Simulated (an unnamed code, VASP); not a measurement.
## Cross-check of AlRu between VASP and the unnamed code

Wanted: the spread between two codes on one cell, functional and k mesh. The structure shown is the end of the unnamed-code relaxation below.

Method: plane waves, with VASP 6.6.1 beside it; PBEsol, in the unnamed code.

### Step 1. The starting structure

The structure is tetragonal, space group P4/mmm (No. 123). Conventional cell: a = 2.996 Å, b = 2.996 Å, c = 2.916 Å, α = 90.00°, β = 90.00°, γ = 90.00°. Nearest to Al lie 8 Ru at 2.57 Å. Nearest to Ru lie 8 Al at 2.57 Å. Farther neighbours are not listed.

### Step 2. The unnamed code: relaxation, PBEsol

The unnamed code runs on its PAW soft_1 files.

This run makes the geometry at which the two programs are then compared.

Input file input.yaml:

```yaml
crystal:
  lattice:
    - [2.9857566181, 0.0, 0.0]
    - [0.0, 2.9857566181, 0.0]
    - [0.0, 0.0, 2.9164863192]
  atoms:
    - { symbol: Al, position: [0.0, 0.0, 0.0] }
    - { symbol: Ru, position: [0.5, 0.5, 0.5] }
kpoints:
  mp_grid: { grid: [16, 16, 16] }
hamiltonian:
  xc: pbesol
  pseudopotentials: { kind: paw, paw: { folder: soft_1 }, xc_functional: pbe }
scf:
  occupations: { method: methfessel_paxton, width: 0.2 }
output:
  forces: true
  stress: true
  eigenvalues: true
relax:
  adjacent_minimum: "off"
  f_tol: 0.001
  max_steps: 60
  cell: { stress_tol: 0.01, fix: [c, angles] }
```

The run is started by

```sh
$ dft run input.yaml --threads 4 --pin off --max-ram 10240MiB --backend cpu --events-out ev --progress --plain --runs-dir out
```

Numbers of over 12 decimals in the logs are rounded to 6 here.

The log of the run:

```text
Engine: dft, x86_64-unknown-linux-gnu
Pseudopotentials: kind: paw
Pseudopotential: Al, paw, valence charge 3, recommended cutoff 420 eV (normal), soft_1/Al.paw
Pseudopotential: Ru, paw, valence charge 16, recommended cutoff 420 eV (normal), soft_1/Ru.paw
Functional definition: PBEsol
  exchange = pbesol_x
  correlation = pbesol_c
Crystal: 2 atoms, lattice volume = 26.000 Å³
Basis set: ecut = 420 eV, 485 PW (Γ), exchange–correlation on 40×40×40 points (8 copies of the dense FFT grid, shifted against one another)
Bands: 14, of which v1, the nominal top of the filled ones, is band 10 counted from 1 (9 counted from 0)
Symmetry: 16 space group operations
Space group: P4/mmm (ITA 123), of the structure as read, at distance tolerance 3.0e-5 Å
k-points: 405 of 4096
Non-local potential: Al, projectors of the file, l = 0: 2, l = 1: 2, l = 2: 1
Non-local potential: Ru, projectors of the file, l = 0: 3, l = 1: 2, l = 2: 2, l = 3: 1
PAW form: soft (Blöchl's): semilocal exchange-correlation on the pseudo side does not see the compensation charge
PAW frozen core: Al, regenerated for the run's functional, and the local potential with it (the file was generated under x = pbe(κ = 0.804, μ = 0.219515), c = pbe(β = 0.066725))
PAW frozen core: Ru, regenerated for the run's functional, and the local potential with it (the file was generated under x = pbe(κ = 0.804, μ = 0.219515), c = pbe(β = 0.066725))
PAW one-centre angular grid: Al, 110 points (default); XC on 64 Gauss nodes
PAW one-centre angular grid: Ru, 590 points (default); XC on 64 Gauss nodes
Initial density: superposition of atomic densities (chi_scale 0.1, normalization cell, long waves kept (reshape's long-wave potential 0.00 eV rms))
Initial wavefunctions: pseudopotential atomic-orbital guess
Functional: x = pbesol(κ = 0.804, μ = 0.123457), c = pbesol(β = 0.046)
SCF iter   1: F=—  HF=-6343.371986 eV  |F-HF|=—  |Δ(HF+E_count)|=         —  Δρ=1.17e-1  dr2=4.21e0  ethr=3.10e-3  ⟨swp⟩=4.9  Hψ=27357  notcnv=0
preconditioner: auto → none  [metal: Δε(μ)=0.007 eV  Ē_g=9.009 eV  σ=0.200 eV  W_gap=0.03  n_scr=6 (ndim 8)  ℏωp=24.2 eV  f_vac=0.000  D(μ)=1.37/eV (n_scr^D=18)  sad-step TF]
SCF iter   2: F=—  HF=-6342.708572 eV  |F-HF|=—  |Δ(HF+E_count)|=   6.63e-1  S|Δr|=    0.00e0  Δρ=6.97e-2  dr2=1.55e0  ethr=3.10e-3  ⟨swp⟩=2.9  Hψ=13042  notcnv=0  defer=34
SCF iter   3: F=—  HF=-6342.341067 eV  |F-HF|=—  |Δ(HF+E_count)|=   3.68e-1  S|Δr|=    0.00e0  Δρ=3.83e-3  dr2=3.52e-3  ethr=3.10e-3  ⟨swp⟩=2.2  Hψ=9579  notcnv=0  defer=34
SCF iter   4: F=—  HF=-6342.340587 eV  |F-HF|=—  |Δ(HF+E_count)|=   4.80e-4  S|Δr|=    0.00e0  Δρ=4.64e-4  dr2=1.23e-5  ethr=1.85e-5  ⟨swp⟩=1.6  Hψ=9650  notcnv=0  defer=34
SCF iter   5: F=—  HF=-6342.340624 eV  |F-HF|=—  |Δ(HF+E_count)|=   3.76e-5  S|Δr|=    0.00e0  Δρ=1.52e-4  dr2=4.71e-6  ethr=6.48e-8  ⟨swp⟩=2.0  Hψ=9478  notcnv=0  defer=34
SCF iter   6: F=—  HF=-6342.340623 eV  |F-HF|=—  |Δ(HF+E_count)|=   1.46e-6  S|Δr|=    0.00e0  Δρ=3.12e-5  dr2=1.56e-7  ethr=2.48e-8  ⟨swp⟩=2.9  Hψ=9710  notcnv=0  defer=34
SCF iter   7: F=-6342.340623 eV  HF=-6342.340623 eV  |F-HF|=5.68e-9  |Δ(HF+E_count)|=   5.09e-8  S|Δr|=    0.00e0  Δρ=5.79e-6  dr2=5.77e-9  ethr=5.26e-10  ⟨swp⟩=4.9  Hψ=20348  notcnv=0
SCF 1 converged in 7 iterations: F = -6342.340623 eV  dr2 = 5.77e-9
  greatest PAW one-centre occupation: 1.000 electrons in one spin orbital (limit 2), on the Ru atom at site 1 (counted from 0), in its partial waves of l = 0
relax step   1: F+E_penalty+E_count = -6342.34062278 eV  Δ(F+E_penalty+E_count) = +0.000e0 eV  max|allowed force component| = 3.944e-29 eV/Å  Δτ_max = 0.0000 Å  P = +3.156 GPa  Ω = 26.000 Å³  fix = [c, alpha, beta, gamma]  reactions: c +6.076 GPa  (7 SCF iters, dr2 threshold 1.00e-7 eV, accepted)
[...]
relax step   2: F+E_penalty+E_count = -6342.34134620 eV  Δ(F+E_penalty+E_count) = -7.234e-4 eV  max|allowed force component| = 1.267e-29 eV/Å  Δτ_max = 0.0000 Å  P = +1.400 GPa  Ω = 26.202 Å³  energy of the carried Pulay correction = -1.671e-4 eV  fix = [c, alpha, beta, gamma]  reactions: c +4.741 GPa  (4 SCF iters, dr2 threshold 2.00e-7 eV, accepted)
[...]
relax step   3: F+E_penalty+E_count = -6342.34139328 eV  Δ(F+E_penalty+E_count) = -4.708e-5 eV  max|allowed force component| = 6.311e-30 eV/Å  Δτ_max = 0.0000 Å  P = +1.638 GPa  Ω = 26.174 Å³  energy of the carried Pulay correction = -1.441e-4 eV  fix = [c, alpha, beta, gamma]  reactions: c +4.921 GPa  (3 SCF iters, dr2 threshold 1.83e-7 eV, accepted)
[...]
relax step   4: F+E_penalty+E_count = -6342.34154061 eV  Δ(F+E_penalty+E_count) = -1.473e-4 eV  max|allowed force component| = 6.188e-30 eV/Å  Δτ_max = 0.0000 Å  P = +1.640 GPa  Ω = 26.174 Å³  fix = [c, alpha, beta, gamma]  reactions: c +4.922 GPa  stress off target by 3.42e-4 GPa on what of the cell is left free  SCF on the basis re-selected at this cell (its energy is not comparable with the rows above)  (4 SCF iters)
basis re-selected at this cell: Δ(F+E_penalty+E_count) = -1.473e-4 eV, ΔP = +0.003 GPa vs the last step (what re-selecting the basis moved, of the pressure what is left beyond the Pulay correction that the steps carried, after the strain that the cell walked since its last selection, with what the two solves' SCF thresholds leave and, on support functions, any second-order correction that the steps lacked; it is no measure of the basis error at this ecutwfc). The dense FFT grid was sized anew with the basis: this SCF ran on 24×24×20 points, the steps before it on 20×20×20, so part of this shift can come from that change (see relax.cell in the input reference). [rest of the remark cut]
SCF converged after 4 iterations
Stability not checked: this state was not tested for a lower state beside it, because cold or Methfessel-Paxton smearing, or corrected tetrahedra, fill the levels in a way that the test cannot read (fill_not_monotonic; see scf.lower_state_search)
Free energy (F): -6342.341541 eV
Harris-Foulkes:  -6342.341541 eV  (|F-HF|=0.00e0)
Internal energy: -6342.340244 eV  (E = F + TS)
E sigma→0 (E₀):  -6342.341217 eV
Entropy (-TS):   -0.001296 eV (-0.648 meV/atom)
Fermi energy:    16.342793 eV
--- Per-component energies (eV) ---
  E_band       = -116.247005
  E_kinetic    = 489.147549
  E_local      = -1791.425125  (includes V_loc(G=0)·N_el)
  E_nonlocal   = 427.574001
  E_hartree    = 649.088136
  E_xc         = -208.664437
  E_vxc        = -246.670590  (∫ρ·V_xc dr)
  E_paw        = -3898.680851  (= ΣΔE_a)
  E_vpaw       = -293.049775  (= ΣTr[D̂ρ^β])
  E_aug_tail   = 0.000653  (compensation charges beyond the density's cutoff)
  E_ewald      = -2009.652605
  E_core_change = 0.272436  (= ΣΔE_core)
  E_smearing   = -0.001296  (= −TS)
  E_closure    = -0.000000  (closes the sum)
  Σ components = -6342.341541   (vs F -6342.341541, Δ=0.00e0)
--- Forces (eV/Å), atoms counted from 1 ---
  atom   1  Al    -0.00000000    -0.00000000     0.00000000
  atom   2  Ru    -0.00000000    -0.00000000     0.00000000
  max |Σ_I F_I| component: 1.29e-29 eV/Å
--- Stress (GPa, compression-positive) ---
       -0.000342       0.000000      -0.000000
        0.000000      -0.000342       0.000000
       -0.000000       0.000000       4.922039
  P = ⅓ Tr σ = 1.6405 GPa (16.405 kbar)
--- Band table (eV; the first three rows and the last of 405) ---
  k-point 0: bands = [... 6 lower, 12.6081, 16.4064, 16.5866, 16.5866, 22.2233, 22.2233, 23.0648, 27.3206]
  k-point 1: bands = [... 6 lower, 12.6458, 16.4176, 16.4739, 16.4739, 22.3889, 22.3889, 22.6305, 27.2896]
  k-point 2: bands = [... 6 lower, 12.7417, 16.1799, 16.1799, 16.4498, 21.6822, 22.8416, 22.8416, 26.8053]
  k-point 404: bands = [... 6 lower, 11.6051, 17.9086, 18.1061, 19.0693, 20.4179, 20.4179, 20.5947, 24.8523]
--- Relaxed structure (3 steps of the walk, 3 accepted, 1 SCFs on fresh bases) ---
  F+E_penalty+E_count = -6342.34154061 eV   max|allowed force component| = 6.188e-30 eV/Å   (the final SCF, on the basis selected at the relaxed cell)
  cell:  # Å, volume = 26.1740 Å³
    - [2.995746, 0, 0]
    - [0, 2.995746, 0]
    - [0, 0, 2.9164863192]
  atoms:
    - { symbol: Al, position: [0, 0, 0] }
    - { symbol: Ru, position: [0.5, 0.5, 0.5] }
```

Run time: 6.4 s. Hardware: 4 threads of Intel Xeon Platinum 8488C (Sapphire Rapids), shared host; peak memory 0.5 GiB.

In the SCF lines HF is the Harris–Foulkes energy and dr2 the Hartree energy of the density residual, in eV; the loop may stop once dr2 is under the threshold and the program's other checks hold. Hψ counts applications of the Hamiltonian.

### Step 3. VASP: single point, PBEsol, pair 1

The same cell, functional, mesh and smearing now go to VASP, with its own data sets.

Lines of VASP's logs that name or quote its potential files are left out.

Input file INCAR:

```
SYSTEM = AlRu
PREC = Accurate
ENCUT = 500
EDIFF = 1E-06
NELM = 120
ISMEAR = 1
SIGMA = 0.2
LREAL = .FALSE.
ALGO = Normal
GGA = PS
NBANDS = 14
LASPH = .TRUE.
LORBIT = 11
LWAVE = .FALSE.
LCHARG = .FALSE.
ISIF = 2
GGA_COMPAT = .FALSE.
KPAR = 2
```

Input file POSCAR:

```
AlRu
1.0
    2.9957457206      0.0000000000      0.0000000000
    0.0000000000      2.9957457206      0.0000000000
    0.0000000000      0.0000000000      2.9164863192
Al Ru
1 1
Direct
    0.0000000000      0.0000000000      0.0000000000
    0.5000000000      0.5000000000      0.5000000000
```

Input file KPOINTS:

```
Automatic mesh
0
Gamma
16 16 16
0 0 0
```

Potentials, in the order of the species: Al and Ru_pv (PBE family, release 64).

The run is started by

```sh
$ mpirun -np 2 vasp_std
```

The log of the run:

```text
[banner, memory and clock lines left out]
running    2 mpi-ranks, on    1 nodes
 distrk:  each k-point on    1 cores,    2 groups
 distr:  one band on    1 cores,    1 groups

 POSCAR found type information on POSCAR AlRu
 POSCAR found :  2 types and       2 ions
|                                                                             |
|               ----> ADVICE to this user running VASP <----                  |
|                                                                             |
|     You enforced a specific xc type in the INCAR file but a different       |
|     [... a line on the potential file left out ...]
|     I HOPE YOU KNOW WHAT YOU ARE DOING!                                     |
|                                                                             |

 LDA part: xc-table for (Slater+PW92), standard interpolation
 POSCAR, INCAR and KPOINTS ok, starting setup
 FFT: planning ... GRIDC
 FFT: planning ... GRID_SOFT
 FFT: planning ... GRID
 WAVECAR not read
 entering main loop
       N       E                     dE             d eps       ncg     rms          rms(c)
DAV:   1     0.111887137502E+03    0.11189E+03   -0.92328E+03 11740   0.110E+03
DAV:   2    -0.144134536867E+02   -0.12630E+03   -0.12063E+03 12456   0.315E+02
DAV:   3    -0.162930319799E+02   -0.18796E+01   -0.18683E+01 14040   0.407E+01
DAV:   4    -0.163085486704E+02   -0.15517E-01   -0.15514E-01 14084   0.372E+00
DAV:   5    -0.163088364916E+02   -0.28782E-03   -0.28781E-03 14636   0.449E-01    0.139E+01
DAV:   6    -0.156064138950E+02    0.70242E+00   -0.30412E+00 11742   0.201E+01    0.245E+00
DAV:   7    -0.155285747664E+02    0.77839E-01   -0.23538E-01 12210   0.574E+00    0.220E+00
DAV:   8    -0.155097297897E+02    0.18845E-01   -0.21622E-02 14514   0.118E+00    0.216E-01
DAV:   9    -0.155095099531E+02    0.21984E-03   -0.68348E-04 14082   0.174E-01    0.143E-01
DAV:  10    -0.155094997982E+02    0.10155E-04   -0.37181E-05 14352   0.698E-02    0.163E-02
DAV:  11    -0.155094978529E+02    0.19453E-05   -0.49211E-06 14370   0.264E-02    0.706E-03
DAV:  12    -0.155094975150E+02    0.33790E-06   -0.10608E-07  9878   0.335E-03
   1 F= -.15509498E+02 E0= -.15509064E+02  d E =-.130190E-02
```

Hardware: 2 MPI ranks of Intel Xeon 6975P-C (Granite Rapids), shared host.

Parts of OUTCAR (step 3):

```text
ion  position               nearest neighbor table
   1  0.000  0.000  0.000-   2 2.57   2 2.57   2 2.57   2 2.57   2 2.57   2 2.57   2 2.57   2 2.57

  LATTYP: Found a simple tetragonal cell.
 ALAT       =     2.9957457206
 C/A-ratio  =     0.9735426806

 Subroutine GETGRP returns: Found 16 space group operations
 (whereof 16 operations were pure point group operations)

The static configuration has the point symmetry D_4h.

 Found    405 irreducible k-points:

   k-points           NKPTS =    405   k-points in BZ     NKDIM =    405   number of bands    NBANDS=     14

   dimension x,y,z NGX =    24 NGY =   24 NGZ =   24
   dimension x,y,z NGXF=    48 NGYF=   48 NGZF=   48

   ENCUT  =  500.0 eV  36.75 Ry    6.06 a.u.   5.46  5.46  5.32*2*pi/ulx,y,z

   NELECT =      17.0000    total number of electrons

 k-points in reciprocal lattice and weights: Automatic mesh
   0.00000000  0.00000000  0.00000000       0.000
   0.06250000  0.00000000  0.00000000       0.001
   0.12500000  0.00000000  0.00000000       0.001
   0.18750000  0.00000000  0.00000000       0.001
   0.25000000  0.00000000  0.00000000       0.001
   0.31250000  0.00000000  0.00000000       0.001
   0.37500000  0.00000000  0.00000000       0.001
   0.43750000  0.00000000  0.00000000       0.001
   0.50000000  0.00000000  0.00000000       0.000
[...]
0.50000000  0.43750000  0.50000000       0.001
   0.50000000  0.50000000  0.50000000       0.000

 average (electrostatic) potential at core
       1 -67.9238       2 -67.7056

 E-fermi :  10.9390

 k-point     1 :       0.0000    0.0000    0.0000
  band No.  band energies     occupation
    ...
      2     -30.8068      2.00000
      3     -30.7732      2.00000
      4       1.1015      2.00000
      5       7.1963      2.00000
      6       7.2043      2.00000
      7      11.0031      0.48774
      8      11.1833     -0.07091
      9      11.1833     -0.07091
     10      16.8261      0.00000
     11      16.8261      0.00000
    ...

 k-point     2 :       0.0625    0.0000    0.0000
  band No.  band energies     occupation
    ...
      3     -30.7725      2.00000
      4       1.1772      2.00000
      5       7.2225      2.00000
      6       7.2292      2.00000
      7      10.9036      1.29489
      8      11.0959      0.02821
      9      11.1922     -0.07042
     10      16.4681      0.00000
     11      16.9846      0.00000
     12      17.8146      0.00000
    ...

 k-point     3 :       0.1250    0.0000    0.0000
  band No.  band energies     occupation
    ...
      4       1.4014      2.00000
      5       7.2822      2.00000
      6       7.3043      2.00000
      7      10.6423      2.05676
      8      10.8630      1.59496
      9      11.2180     -0.06391
     10      15.6485      0.00000
     11      17.4229      0.00000
     12      18.2216      0.00000
     13      21.3367      0.00000
    ...

  Total        0.0187816      0.0187816      0.8261496      0.0000000     -0.0000000     -0.0000000
  in kB        1.1496705      1.1496705     50.5707533      0.0000000     -0.0000000     -0.0000000
  external PRESSURE =      17.6233648 kB  Pullay stress =       0.0000000 kB

  energy-cutoff  :      500.00
  volume of cell :       26.17
      direct lattice vectors                 reciprocal lattice vectors
     2.995745721  0.000000000  0.000000000     0.333806702  0.000000000  0.000000000
     0.000000000  2.995745721  0.000000000     0.000000000  0.333806702  0.000000000
     0.000000000  0.000000000  2.916486319     0.000000000  0.000000000  0.342878344

 POSITION                                       TOTAL-FORCE (eV/Angst)
 -----------------------------------------------------------------------------------
      0.00000      0.00000      0.00000         0.000000      0.000000      0.000000
      1.49787      1.49787      1.45824         0.000000      0.000000      0.000000
 -----------------------------------------------------------------------------------
    total drift:                                0.000000     -0.000000     -0.000000

  FREE ENERGIE OF THE ION-ELECTRON SYSTEM (eV)
  ---------------------------------------------------
  free  energy   TOTEN  =       -15.5094975150 eV

  energy  without entropy=      -15.5081956186  energy(sigma->0) =      -15.50906355

 total charge
# of ion       s       p       d       tot
------------------------------------------
    1        0.393   0.429   0.000   0.822
    2        0.344   6.256   6.228  12.828
--------------------------------------------------
tot          0.737   6.685   6.228  13.651

[... 3 further parts left out ...]
```

The run ends at a pressure of 1.76 GPa.

### Step 4. Comparison

Known differences besides the potentials themselves: the data sets hold 19 valence electrons in the unnamed code (on its PAW soft_1 files) and 17 in VASP; the cutoff is 420 eV in the unnamed code and 500 eV in VASP; the unnamed code makes its cores anew for this functional, VASP keeps those of its PBE data sets; the unnamed code's pressure holds a Pulay correction, VASP's none. Total energies have different zeros and are not compared.

Both answers:

```
      quantity  unnamed  VASP  difference
pressure (GPa)    1.64  1.76       -0.12
```

### Step 5. The unnamed code: relaxation, PBEsol

This run makes the geometry at which the two programs are then compared. The cell compared in this pair holds 26.08 Å³, against 26.17 Å³ for the pair before.

The structure compared here is the end of the unnamed-code relaxation.

Changes to input.yaml since step 2:

```diff
@@ -2,5 +2,5 @@
   lattice:
-    - [2.9857566181, 0.0, 0.0]
-    - [0.0, 2.9857566181, 0.0]
-    - [0.0, 0.0, 2.9164863192]
+    - [2.9957457206, 0.0, 0.0]
+    - [0.0, 2.9957457206, 0.0]
+    - [0.0, 0.0, 2.8867262547]
   atoms:
```

The run is started by

```sh
$ dft run input.yaml --threads 4 --pin off --max-ram 10240MiB --backend cpu --events-out ev --progress --plain --runs-dir out
```

The log of the run:

```text
[...]
Crystal: 2 atoms, lattice volume = 25.907 Å³
Basis set: ecut = 420 eV, 489 PW (Γ), exchange–correlation on 48×48×40 points (8 copies of the dense FFT grid, shifted against one another)
Bands: 14, of which v1, the nominal top of the filled ones, is band 10 counted from 1 (9 counted from 0)
Symmetry: 16 space group operations
[...]
k-points: 405 of 4096
[...]
k-point 404: bands = [... 6 lower, 11.6751, 17.9393, 18.2346, 19.1636, 20.4682, 20.4682, 20.7381, 24.8209]
--- Relaxed structure (3 steps of the walk, 3 accepted, 1 SCFs on fresh bases) ---
[...]
cell:  # Å, volume = 26.0836 Å³
    - [3.005946, 0, 0.0]
    - [0, 3.005946, 0.0]
    - [0.0, 0.0, 2.8867262547]
  atoms:
    - { symbol: Al, position: [0, 0, 0.0] }
    - { symbol: Ru, position: [0.5, 0.5, 0.500000] }
[key lines of the parts left out:]
SCF converged after 5 iterations
Free energy (F): -6342.331071 eV
Fermi energy:    16.417437 eV
P = ⅓ Tr σ = 2.5411 GPa (25.411 kbar)
```

It took 6.6 s on 4 threads of Intel Xeon Platinum 8488C (Sapphire Rapids), shared host; peak memory 0.51 GiB.

(Continued in part 2 of 2.)

[Lines on the potential files, build, host, timing and source positions are cut from VASP's logs without a mark.]

[Logs are printed without paths, hosts, clocks, repeated set-up lines and the standing remarks that a program may print on its own settings, such as how far it seeks lower states.]

[Hosts, paths, dates, database ids (printed as entryN), source tags and the programs' standing remarks are cut or masked in the printed files.]

[VASP runs that did not converge can be left out without a line of their own.]
